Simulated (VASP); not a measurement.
**Which magnetic order does EuCd2P2 take?**

Is EuCd2P2 a ferromagnet or an antiferromagnet at this level? The start is a computed cell from the Materials Project.

Calculated with VASP 6.6.1; PBE, DFT+U (Eu f 6 eV), spin-polarised, from parallel moments; plane waves and PAW (Eu, Cd, P).

### 1. Set-up

It takes space group P-3m1 (No. 164, trigonal). Conventional cell: a = 4.340 Å, b = 4.340 Å, c = 7.133 Å, α = 90.00°, β = 90.00°, γ = 120.00°. Nearest to Eu lie 6 P at 3.06 Å. Nearest to Cd lie 4 P at 2.64 to 2.79 Å. Nearest to P lie 4 Cd at 2.64 to 2.79 Å and 3 Eu at 3.06 Å. Farther neighbours are not listed.

### 2. Magnetic order, 5 atoms

Each run starts from other signs of the moments at the same geometry and cutoff; gentle mixing helps it keep them. Any wave vector in a name is a fraction of the reciprocal vectors of the first cell as typed.

File INCAR:

```
SYSTEM = EuCd2P2
PREC = Accurate
ENCUT = 420
EDIFF = 1E-06
NELM = 150
ISMEAR = -1
SIGMA = 0.1
LREAL = .FALSE.
ALGO = Normal
GGA = PE
NBANDS = 33
ISPIN = 2
MAGMOM = 7 0 0 0 0
LDAU = .TRUE.
LDAUTYPE = 2
LDAUL = 3 -1 -1
LDAUU = 6 0 0
LDAUJ = 0 0 0
LDAUPRINT = 1
LASPH = .TRUE.
LMAXMIX = 6
AMIX = 0.2
BMIX = 1E-04
AMIX_MAG = 0.8
BMIX_MAG = 1E-04
LORBIT = 11
LWAVE = .FALSE.
LCHARG = .TRUE.
KPAR = 4
```

File POSCAR:

```
EuCd2P2
1.0
    4.3397285508      0.0000000000      0.0000000000
   -2.1698642754      3.7583151705      0.0000000000
    0.0000000000      0.0000000000      7.1326169200
Eu Cd P
1 2 2
Direct
    0.0000000000      0.0000000000      0.0000000000
    0.6666666700      0.3333333300      0.3615911800
    0.3333333300      0.6666666700      0.6384088200
    0.6666666700      0.3333333300      0.7529723400
    0.3333333300      0.6666666700      0.2470276600
```

File KPOINTS:

```
Automatic mesh
0
Gamma
12 12 6
0 0 0
```

The projector-augmented-wave data sets are Eu, Cd and P (PBE family, release 64).

On the command line:

```console
$ mpirun -np 4 vasp_std
```

Output:

```text
[banner, memory and clock lines left out]
running    4 mpi-ranks, on    1 nodes
 distrk:  each k-point on    1 cores,    4 groups
 distr:  one band on    1 cores,    1 groups

 POSCAR found type information on POSCAR EuCdP
 POSCAR found :  3 types and       5 ions
 LDA part: xc-table for (Slater+PW92), standard interpolation
 POSCAR, INCAR and KPOINTS ok, starting setup
 FFT: planning ... GRIDC
 FFT: planning ... GRID_SOFT
 FFT: planning ... GRID
 WAVECAR not read
 entering main loop
       N       E                     dE             d eps       ncg     rms          rms(c)
DAV:   1     0.334704437128E+03    0.33470E+03   -0.19811E+04 18700   0.446E+03
DAV:   2     0.265283638901E+02   -0.30818E+03   -0.27626E+03 18586   0.516E+02
DAV:   3    -0.175509490226E+02   -0.44079E+02   -0.42861E+02 18471   0.151E+02
DAV:   4    -0.215348450212E+02   -0.39839E+01   -0.39614E+01 25008   0.380E+01
DAV:   5    -0.218244614302E+02   -0.28962E+00   -0.28921E+00 25163   0.950E+00    0.342E+01
DAV:   6    -0.261268462350E+02   -0.43024E+01   -0.51307E+00 22003   0.227E+01    0.194E+01
DAV:   7    -0.260446414046E+02    0.82205E-01   -0.27489E+00 21833   0.329E+01    0.140E+01
DAV:   8    -0.260347013030E+02    0.99401E-02   -0.48125E-01 22317   0.101E+01    0.102E+01
DAV:   9    -0.260367699800E+02   -0.20687E-02   -0.94944E-02 22592   0.225E+00    0.583E+00
DAV:  10    -0.260437141367E+02   -0.69442E-02   -0.22774E-02 20735   0.142E+00    0.348E+00
DAV:  11    -0.260413519191E+02    0.23622E-02   -0.24698E-02 21734   0.245E+00    0.124E+00
DAV:  12    -0.260408878433E+02    0.46408E-03   -0.30648E-03 21232   0.367E-01    0.885E-01
DAV:  13    -0.260408773796E+02    0.10464E-04   -0.48712E-04 20608   0.130E-01    0.731E-01
DAV:  14    -0.260408539610E+02    0.23419E-04   -0.12504E-04 22496   0.738E-02    0.501E-01
DAV:  15    -0.260408166291E+02    0.37332E-04   -0.69341E-05 19976   0.584E-02    0.354E-01
DAV:  16    -0.260408226271E+02   -0.59981E-05   -0.85957E-05 18109   0.569E-02    0.132E-01
DAV:  17    -0.260408215066E+02    0.11206E-05   -0.17771E-05 20192   0.457E-02    0.521E-02
DAV:  18    -0.260408215365E+02   -0.29921E-07   -0.17209E-06 12349   0.844E-03
   1 F= -.26040822E+02 E0= -.26040178E+02  d E =-.128710E-02  mag=     6.9994
```

Elapsed: 4.1 min, on 4 MPI ranks of AMD EPYC 7R43, shared host; peak memory 2.2 GiB.

Lines that name or quote the potential files are left out of all logs, and their timing lines are given in words.

OUTCAR, selected parts (step 2):

```text
ion  position               nearest neighbor table
   1  0.000  0.000  0.000-   4 3.06   5 3.06   5 3.06   4 3.06   4 3.06   5 3.06   2 3.60   3 3.60
                             3 3.60   2 3.60   3 3.60   2 3.60
   2  0.667  0.333  0.362-   5 2.64   5 2.64   5 2.64   4 2.79   3 3.19   3 3.19   3 3.19   1 3.60
                             1 3.60   1 3.60
   3  0.333  0.667  0.638-   4 2.64   4 2.64   4 2.64   5 2.79   2 3.19   2 3.19   2 3.19   1 3.60
                             1 3.60   1 3.60
   4  0.667  0.333  0.753-   3 2.64   3 2.64   3 2.64   2 2.79   1 3.06   1 3.06   1 3.06
   5  0.333  0.667  0.247-   2 2.64   2 2.64   2 2.64   3 2.79   1 3.06   1 3.06   1 3.06

  LATTYP: Found a hexagonal cell.
 ALAT       =     4.3397285508
 C/A-ratio  =     1.6435629179

 Subroutine GETGRP returns: Found 12 space group operations
 (whereof 12 operations were pure point group operations)

The static configuration has the point symmetry D_3d.

 Found    100 irreducible k-points:

   k-points           NKPTS =    100   k-points in BZ     NKDIM =    100   number of bands    NBANDS=     33

   dimension x,y,z NGX =    30 NGY =   30 NGZ =   48
   dimension x,y,z NGXF=    60 NGYF=   60 NGZF=   96

   ENCUT  =  420.0 eV  30.87 Ry    5.56 a.u.   7.25  7.25 11.92*2*pi/ulx,y,z

   NELECT =      51.0000    total number of electrons

 k-points in reciprocal lattice and weights: Automatic mesh
   0.00000000  0.00000000  0.00000000       0.001
   0.08333333 -0.00000000  0.00000000       0.007
   0.16666667  0.00000000  0.00000000       0.007
   0.25000000 -0.00000000  0.00000000       0.007
   0.33333333 -0.00000000  0.00000000       0.007
   0.41666667 -0.00000000  0.00000000       0.007
   0.50000000 -0.00000000  0.00000000       0.003
   0.08333333  0.08333333  0.00000000       0.007
   0.16666667  0.08333333  0.00000000       0.014
[...]
0.33333333  0.25000000  0.50000000       0.014
   0.33333333  0.33333333  0.50000000       0.002

atom =   1  type =  1  l = 3

 onsite density matrix

spin component  1

  0.9724 -0.0000 -0.0000 -0.0013  0.0000 -0.0000  0.0000
 -0.0000  0.9735 -0.0000  0.0000  0.0027 -0.0000 -0.0000
 -0.0000 -0.0000  0.9741 -0.0000 -0.0000  0.0027 -0.0000
 -0.0013  0.0000 -0.0000  0.9769  0.0000 -0.0000  0.0000
  0.0000  0.0027 -0.0000  0.0000  0.9741 -0.0000 -0.0000
 -0.0000 -0.0000  0.0027 -0.0000 -0.0000  0.9735  0.0000
  0.0000 -0.0000 -0.0000  0.0000 -0.0000  0.0000  0.9768

spin component  2

  0.0013 -0.0000 -0.0000  0.0010 -0.0000 -0.0000  0.0000
 -0.0000  0.0022  0.0000  0.0000 -0.0003 -0.0000  0.0000
 -0.0000  0.0000  0.0009 -0.0000  0.0000 -0.0003  0.0000
  0.0010  0.0000 -0.0000  0.0010  0.0000 -0.0000  0.0000
 -0.0000 -0.0003  0.0000  0.0000  0.0009 -0.0000 -0.0000
 -0.0000 -0.0000 -0.0003 -0.0000 -0.0000  0.0022  0.0000
  0.0000  0.0000  0.0000  0.0000 -0.0000  0.0000  0.0007

 occupancies and eigenvectors

  o =  0.0001  v =  0.0000  0.0000  0.0000  0.0000  0.0000  0.0000  0.0000 -0.6603 -0.0000 -0.0000  0.7510 -0.0000  0.0000  0.0000      0.0000  0.0000  0.0000  0.0000  0.0000  0.0000  0.0000  0.0000  0.0000  0.0000  0.0000  0.0000  0.0000  0.0000
  o =  0.0007  v =  0.0000  0.0000  0.0000  0.0000  0.0000  0.0000  0.0000 -0.0000 -0.0000  0.0000  0.0000 -0.0000  0.0000 -1.0000      0.0000  0.0000  0.0000  0.0000  0.0000  0.0000  0.0000  0.0000  0.0000  0.0000  0.0000  0.0000  0.0000  0.0000
  o =  0.0009  v =  0.0000  0.0000  0.0000  0.0000  0.0000  0.0000  0.0000  0.0000 -0.0000  0.9779  0.0000 -0.0002  0.2091  0.0000      0.0000  0.0000  0.0000  0.0000  0.0000  0.0000  0.0000  0.0000  0.0000  0.0000  0.0000  0.0000  0.0000  0.0000
  o =  0.0009  v =  0.0000  0.0000  0.0000  0.0000  0.0000  0.0000  0.0000 -0.0000 -0.2091 -0.0002 -0.0000 -0.9779 -0.0000  0.0000      0.0000  0.0000  0.0000  0.0000  0.0000  0.0000  0.0000  0.0000  0.0000  0.0000  0.0000  0.0000  0.0000  0.0000
  o =  0.0022  v =  0.0000  0.0000  0.0000  0.0000  0.0000  0.0000  0.0000  0.7510 -0.0000 -0.0000  0.6603 -0.0000  0.0000  0.0000      0.0000  0.0000  0.0000  0.0000  0.0000  0.0000  0.0000  0.0000  0.0000  0.0000  0.0000  0.0000  0.0000  0.0000
  o =  0.0022  v =  0.0000  0.0000  0.0000  0.0000  0.0000  0.0000  0.0000  0.0000 -0.0133  0.2091  0.0000  0.0028 -0.9778 -0.0000      0.0000  0.0000  0.0000  0.0000  0.0000  0.0000  0.0000  0.0000  0.0000  0.0000  0.0000  0.0000  0.0000  0.0000
  o =  0.0022  v =  0.0000  0.0000  0.0000  0.0000  0.0000  0.0000  0.0000 -0.0000 -0.9778 -0.0028 -0.0000  0.2091  0.0133 -0.0000      0.0000  0.0000  0.0000  0.0000  0.0000  0.0000  0.0000  0.0000  0.0000  0.0000  0.0000  0.0000  0.0000  0.0000
  o =  0.9711  v = -0.0000  0.0000 -0.6718  0.0000 -0.0000  0.7407 -0.0000  0.0000  0.0000  0.0000  0.0000  0.0000  0.0000  0.0000      0.0000  0.0000  0.0000  0.0000  0.0000  0.0000  0.0000  0.0000  0.0000  0.0000  0.0000  0.0000  0.0000  0.0000
  o =  0.9711  v =  0.0000  0.7407  0.0000  0.0000 -0.6718 -0.0000 -0.0000  0.0000  0.0000  0.0000  0.0000  0.0000  0.0000  0.0000      0.0000  0.0000  0.0000  0.0000  0.0000  0.0000  0.0000  0.0000  0.0000  0.0000  0.0000  0.0000  0.0000  0.0000
  o =  0.9721  v =  0.9646 -0.0000 -0.0000  0.2637  0.0000  0.0000 -0.0000  0.0000  0.0000  0.0000  0.0000  0.0000  0.0000  0.0000      0.0000  0.0000  0.0000  0.0000  0.0000  0.0000  0.0000  0.0000  0.0000  0.0000  0.0000  0.0000  0.0000  0.0000
  o =  0.9765  v = -0.0000  0.0000  0.7407  0.0000  0.0000  0.6718  0.0000  0.0000  0.0000  0.0000  0.0000  0.0000  0.0000  0.0000      0.0000  0.0000  0.0000  0.0000  0.0000  0.0000  0.0000  0.0000  0.0000  0.0000  0.0000  0.0000  0.0000  0.0000
  o =  0.9765  v = -0.0000  0.6718 -0.0000  0.0000  0.7407 -0.0000  0.0000  0.0000  0.0000  0.0000  0.0000  0.0000  0.0000  0.0000      0.0000  0.0000  0.0000  0.0000  0.0000  0.0000  0.0000  0.0000  0.0000  0.0000  0.0000  0.0000  0.0000  0.0000
  o =  0.9768  v =  0.0000 -0.0000 -0.0000 -0.0000 -0.0000 -0.0000  1.0000  0.0000  0.0000  0.0000  0.0000  0.0000  0.0000  0.0000      0.0000  0.0000  0.0000  0.0000  0.0000  0.0000  0.0000  0.0000  0.0000  0.0000  0.0000  0.0000  0.0000  0.0000
  o =  0.9773  v =  0.2637  0.0000  0.0000 -0.9646  0.0000  0.0000 -0.0000  0.0000  0.0000  0.0000  0.0000  0.0000  0.0000  0.0000      0.0000  0.0000  0.0000  0.0000  0.0000  0.0000  0.0000  0.0000  0.0000  0.0000  0.0000  0.0000  0.0000  0.0000

 average (electrostatic) potential at core
       1 -37.2293       2 -38.4479       3 -38.4479       4 -84.5777       5 -84.5777

 E-fermi :   3.9524

 spin component 1
 k-point     1 :       0.0000    0.0000    0.0000
  band No.  band energies     occupation
    ...
     25       2.5834      1.00000
     26       2.6388      1.00000
     27       3.6924      0.93085
     28       3.6924      0.93085
     29       3.7097      0.91887
     30       4.1147      0.16473
     31       4.4343      0.00801
     32       5.5562      0.00000
     33       5.8836      0.00000

 k-point     2 :       0.0833   -0.0000    0.0000
  band No.  band energies     occupation
    ...
     25       2.5878      1.00000
     26       2.6440      1.00000
     27       3.1344      0.99972
     28       3.5303      0.98552
     29       3.6148      0.96692
     30       4.5215      0.00336
     31       4.7132      0.00050
     32       5.6662      0.00000
     33       6.2345      0.00000

 k-point     3 :       0.1667    0.0000    0.0000
  band No.  band energies     occupation
    ...
     25       2.5881      1.00000
     26       2.6567      1.00000
     27       2.7747      0.99999
     28       3.2085      0.99941
     29       3.2849      0.99874
     30       4.8764      0.00010
     31       5.1382      0.00001
     32       6.0348      0.00000
     33       6.7373      0.00000

 k-point     4 :       0.2500   -0.0000    0.0000
  band No.  band energies     occupation
    ...
     25       2.5898      1.00000
     26       2.6587      1.00000
     27       2.6620      1.00000
     28       2.9358      0.99996
     29       2.9481      0.99996
     30       4.8756      0.00010
     31       5.3647      0.00000
     32       6.7574      0.00000
     33       7.0555      0.00000

 k-point     5 :       0.3333   -0.0000    0.0000
  band No.  band energies     occupation
    ...
     25       2.5922      1.00000
     26       2.6144      1.00000
     27       2.6356      1.00000
     28       2.7570      0.99999
     29       2.8001      0.99999
     30       4.6193      0.00127
     31       5.7404      0.00000
     32       6.9291      0.00000
     33       7.3506      0.00000

 k-point     6 :       0.4167   -0.0000    0.0000
  band No.  band energies     occupation
    ...
     25       2.5875      1.00000
     26       2.6027      1.00000
     27       2.6070      1.00000
     28       2.6865      1.00000
     29       2.7609      0.99999
     30       4.4405      0.00753
     31       6.0393      0.00000
     32       6.5192      0.00000
     33       7.8699      0.00000

  Total        0.9026513      0.9026513      0.9836523     -0.0000000      0.0000000      0.0000000
  in kB       12.4315682     12.4315682     13.5471375     -0.0000000      0.0000000      0.0000000
  external PRESSURE =      12.8034246 kB  Pullay stress =       0.0000000 kB

  energy-cutoff  :      420.00
  volume of cell :      116.33
      direct lattice vectors                 reciprocal lattice vectors
     4.339728551  0.000000000  0.000000000     0.230429159  0.133038337  0.000000000
    -2.169864275  3.758315170  0.000000000     0.000000000  0.266076674  0.000000000
     0.000000000  0.000000000  7.132616920     0.000000000  0.000000000  0.140200997

 POSITION                                       TOTAL-FORCE (eV/Angst)
 -----------------------------------------------------------------------------------
      0.00000      0.00000      0.00000         0.000000      0.000000      0.000000
      2.16986      1.25277      2.57909        -0.000000     -0.000000      0.035305
     -0.00000      2.50554      4.55353        -0.000000      0.000000     -0.035305
      2.16986      1.25277      5.37066         0.000000      0.000000      0.003500
     -0.00000      2.50554      1.76195        -0.000000     -0.000000     -0.003500
 -----------------------------------------------------------------------------------
    total drift:                               -0.000000      0.000000     -0.000000

  FREE ENERGIE OF THE ION-ELECTRON SYSTEM (eV)
  ---------------------------------------------------
  free  energy   TOTEN  =       -26.0408215365 eV

  energy  without entropy=      -26.0395344373  energy(sigma->0) =      -26.04017799

 total charge
# of ion       s       p       d       f       tot
--------------------------------------------------
    1        2.030   5.771   0.276   6.823  14.899
    2        0.463   0.347   9.519   0.000  10.328
    3        0.463   0.347   9.519   0.000  10.328
    4        1.032   1.473   0.000   0.000   2.505
    5        1.032   1.473   0.000   0.000   2.505
--------------------------------------------------
tot          5.020   9.409  19.313   6.823  40.565

 magnetization (x)
# of ion       s       p       d       f       tot
--------------------------------------------------
    1       -0.015  -0.116   0.051   6.805   6.725
    2       -0.002  -0.002  -0.001   0.000  -0.004
    3       -0.002  -0.002  -0.001   0.000  -0.004
    4       -0.004  -0.019   0.000   0.000  -0.023
    5       -0.004  -0.019   0.000   0.000  -0.023
--------------------------------------------------
tot         -0.026  -0.158   0.050   6.805   6.670

[... 6 further parts left out ...]
```

The cell holds one magnetic atom, so no antiferromagnetic order fits into it. The gap is read on the k-mesh alone, so it is an upper bound where the band edges lie off the mesh.

This step gave:

```
electronic cycles                                 : 18
electrons                                         : 51
free energy (TOTEN)                               : -26.04 eV
energy at zero smearing                           : -26.04 eV
Fermi energy                                      : 3.952 eV
moment of the cell, from the last line of the log : 6.999 μB
metallic                                          : no
gap on the k-mesh                                 : 0.4050 eV
least direct gap on the k-mesh                    : 0.4050 eV
```

Spin moment in the PAW sphere by atom:

| atom | spin moment in the PAW sphere (μB) |
| --- | --- |
| Eu1 | 6.72 |
| Cd2 | 0.00 |
| Cd3 | 0.00 |
| P4 | -0.02 |
| P5 | -0.02 |

Spin density in the ac plane at fractional y = 0.333, with atoms of Cd and P within 0.2 Å of it.

Ten even steps from '0' (-1.24 × 1e-2 e/Å³) to '9' (3.18 × 1e-2 e/Å³), each cell a mean:
```
57886433322334
56665432222234
44444332100133
33433321000123
33333221121122
23332221232112
22222221222112
22222222222222
22222222222222
22222222222222
22222222222222
22222222222222
22222222222222
22222222222222
22222222222222
22222222222222
22322222222222
33333222222222
33433332222233
44444333333333
45655433333334
57876433333334
68986443333334
```
Columns run along a (4.3 Å), rows up along c (7.1 Å). Atoms in or near the plane, at fractional coordinates: Cd at (0.67, 0.36), P at (0.67, 0.75).

Valence density in the ac plane at fractional y = 0.333, with atoms of Cd and P within 0.2 Å of it. It is the smooth field of the valence electrons, not physical close to the nuclei.

Ten steps, logarithmic in the rise over the least value, from '0' (-0.2 e/Å³) to '9' (8.8 e/Å³), each cell a mean:
```
33333222333222
23332233333332
22222334444433
32222344545443
32223345434543
33333345403443
33333344434543
33333334444443
33333334444433
23333333333333
22222233333332
22222234455433
22222335787643
32222347899753
33333347999853
33333346898753
33333335676543
33333333444433
33333333333333
33333222222222
23333222222222
33333222222222
33333222222222
```
Columns run along a (4.3 Å), rows up along c (7.1 Å). Atoms in or near the plane, at fractional coordinates: Cd at (0.67, 0.36), P at (0.67, 0.75).

The largest moment at the end is 6.72 μB, and the moments of the cell sum to 7.00 μB.

[end of part 1 of 2]

[Lines on the potential files, build, host, timing and source positions are cut from VASP's logs without a mark.]

[Logs are printed without paths, hosts, clocks, repeated set-up lines and the standing remarks that a program may print on its own settings, such as how far it seeks lower states.]

[Hosts, paths, dates, database ids (printed as entryN), source tags and the programs' standing remarks are cut or masked in the printed files.]

[Runs that stopped without an error message from VASP are left out.]

[In band tables of VASP the shares of atoms and orbitals are scaled to a sum of 1 inside the atoms' spheres.]
